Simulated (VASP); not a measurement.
How well do functionals in VASP give the band gap of GeO2 (rutile)? (Scalar-relativistic values.)

The measured value is 4.68 eV (as given by Kelsey A. Mengle et al., Journal of Applied Physics (2019), arXiv:1905.10301).

Task: Order r2SCAN (own cell), PBE (own cell), SCAN (own cell), LDA (own cell), PBEsol (own cell) by the size of their error, smallest first.

Result: r2SCAN (own cell) (2.40, -2.28), SCAN (own cell) (2.28, -2.40), LDA (own cell) (1.83, -2.85), PBEsol (own cell) (1.57, -3.11), PBE (own cell) (1.19, -3.49)

Only levels that ran to the end are used. Left out are those held back, those with too coarse a band path, GW runs whose mesh misses a band edge, hybrids' fits of cells that aren't cubic and levels without matching references; a question may draw on a part of the rest.

The compound is GeO2 in the rutile structure.
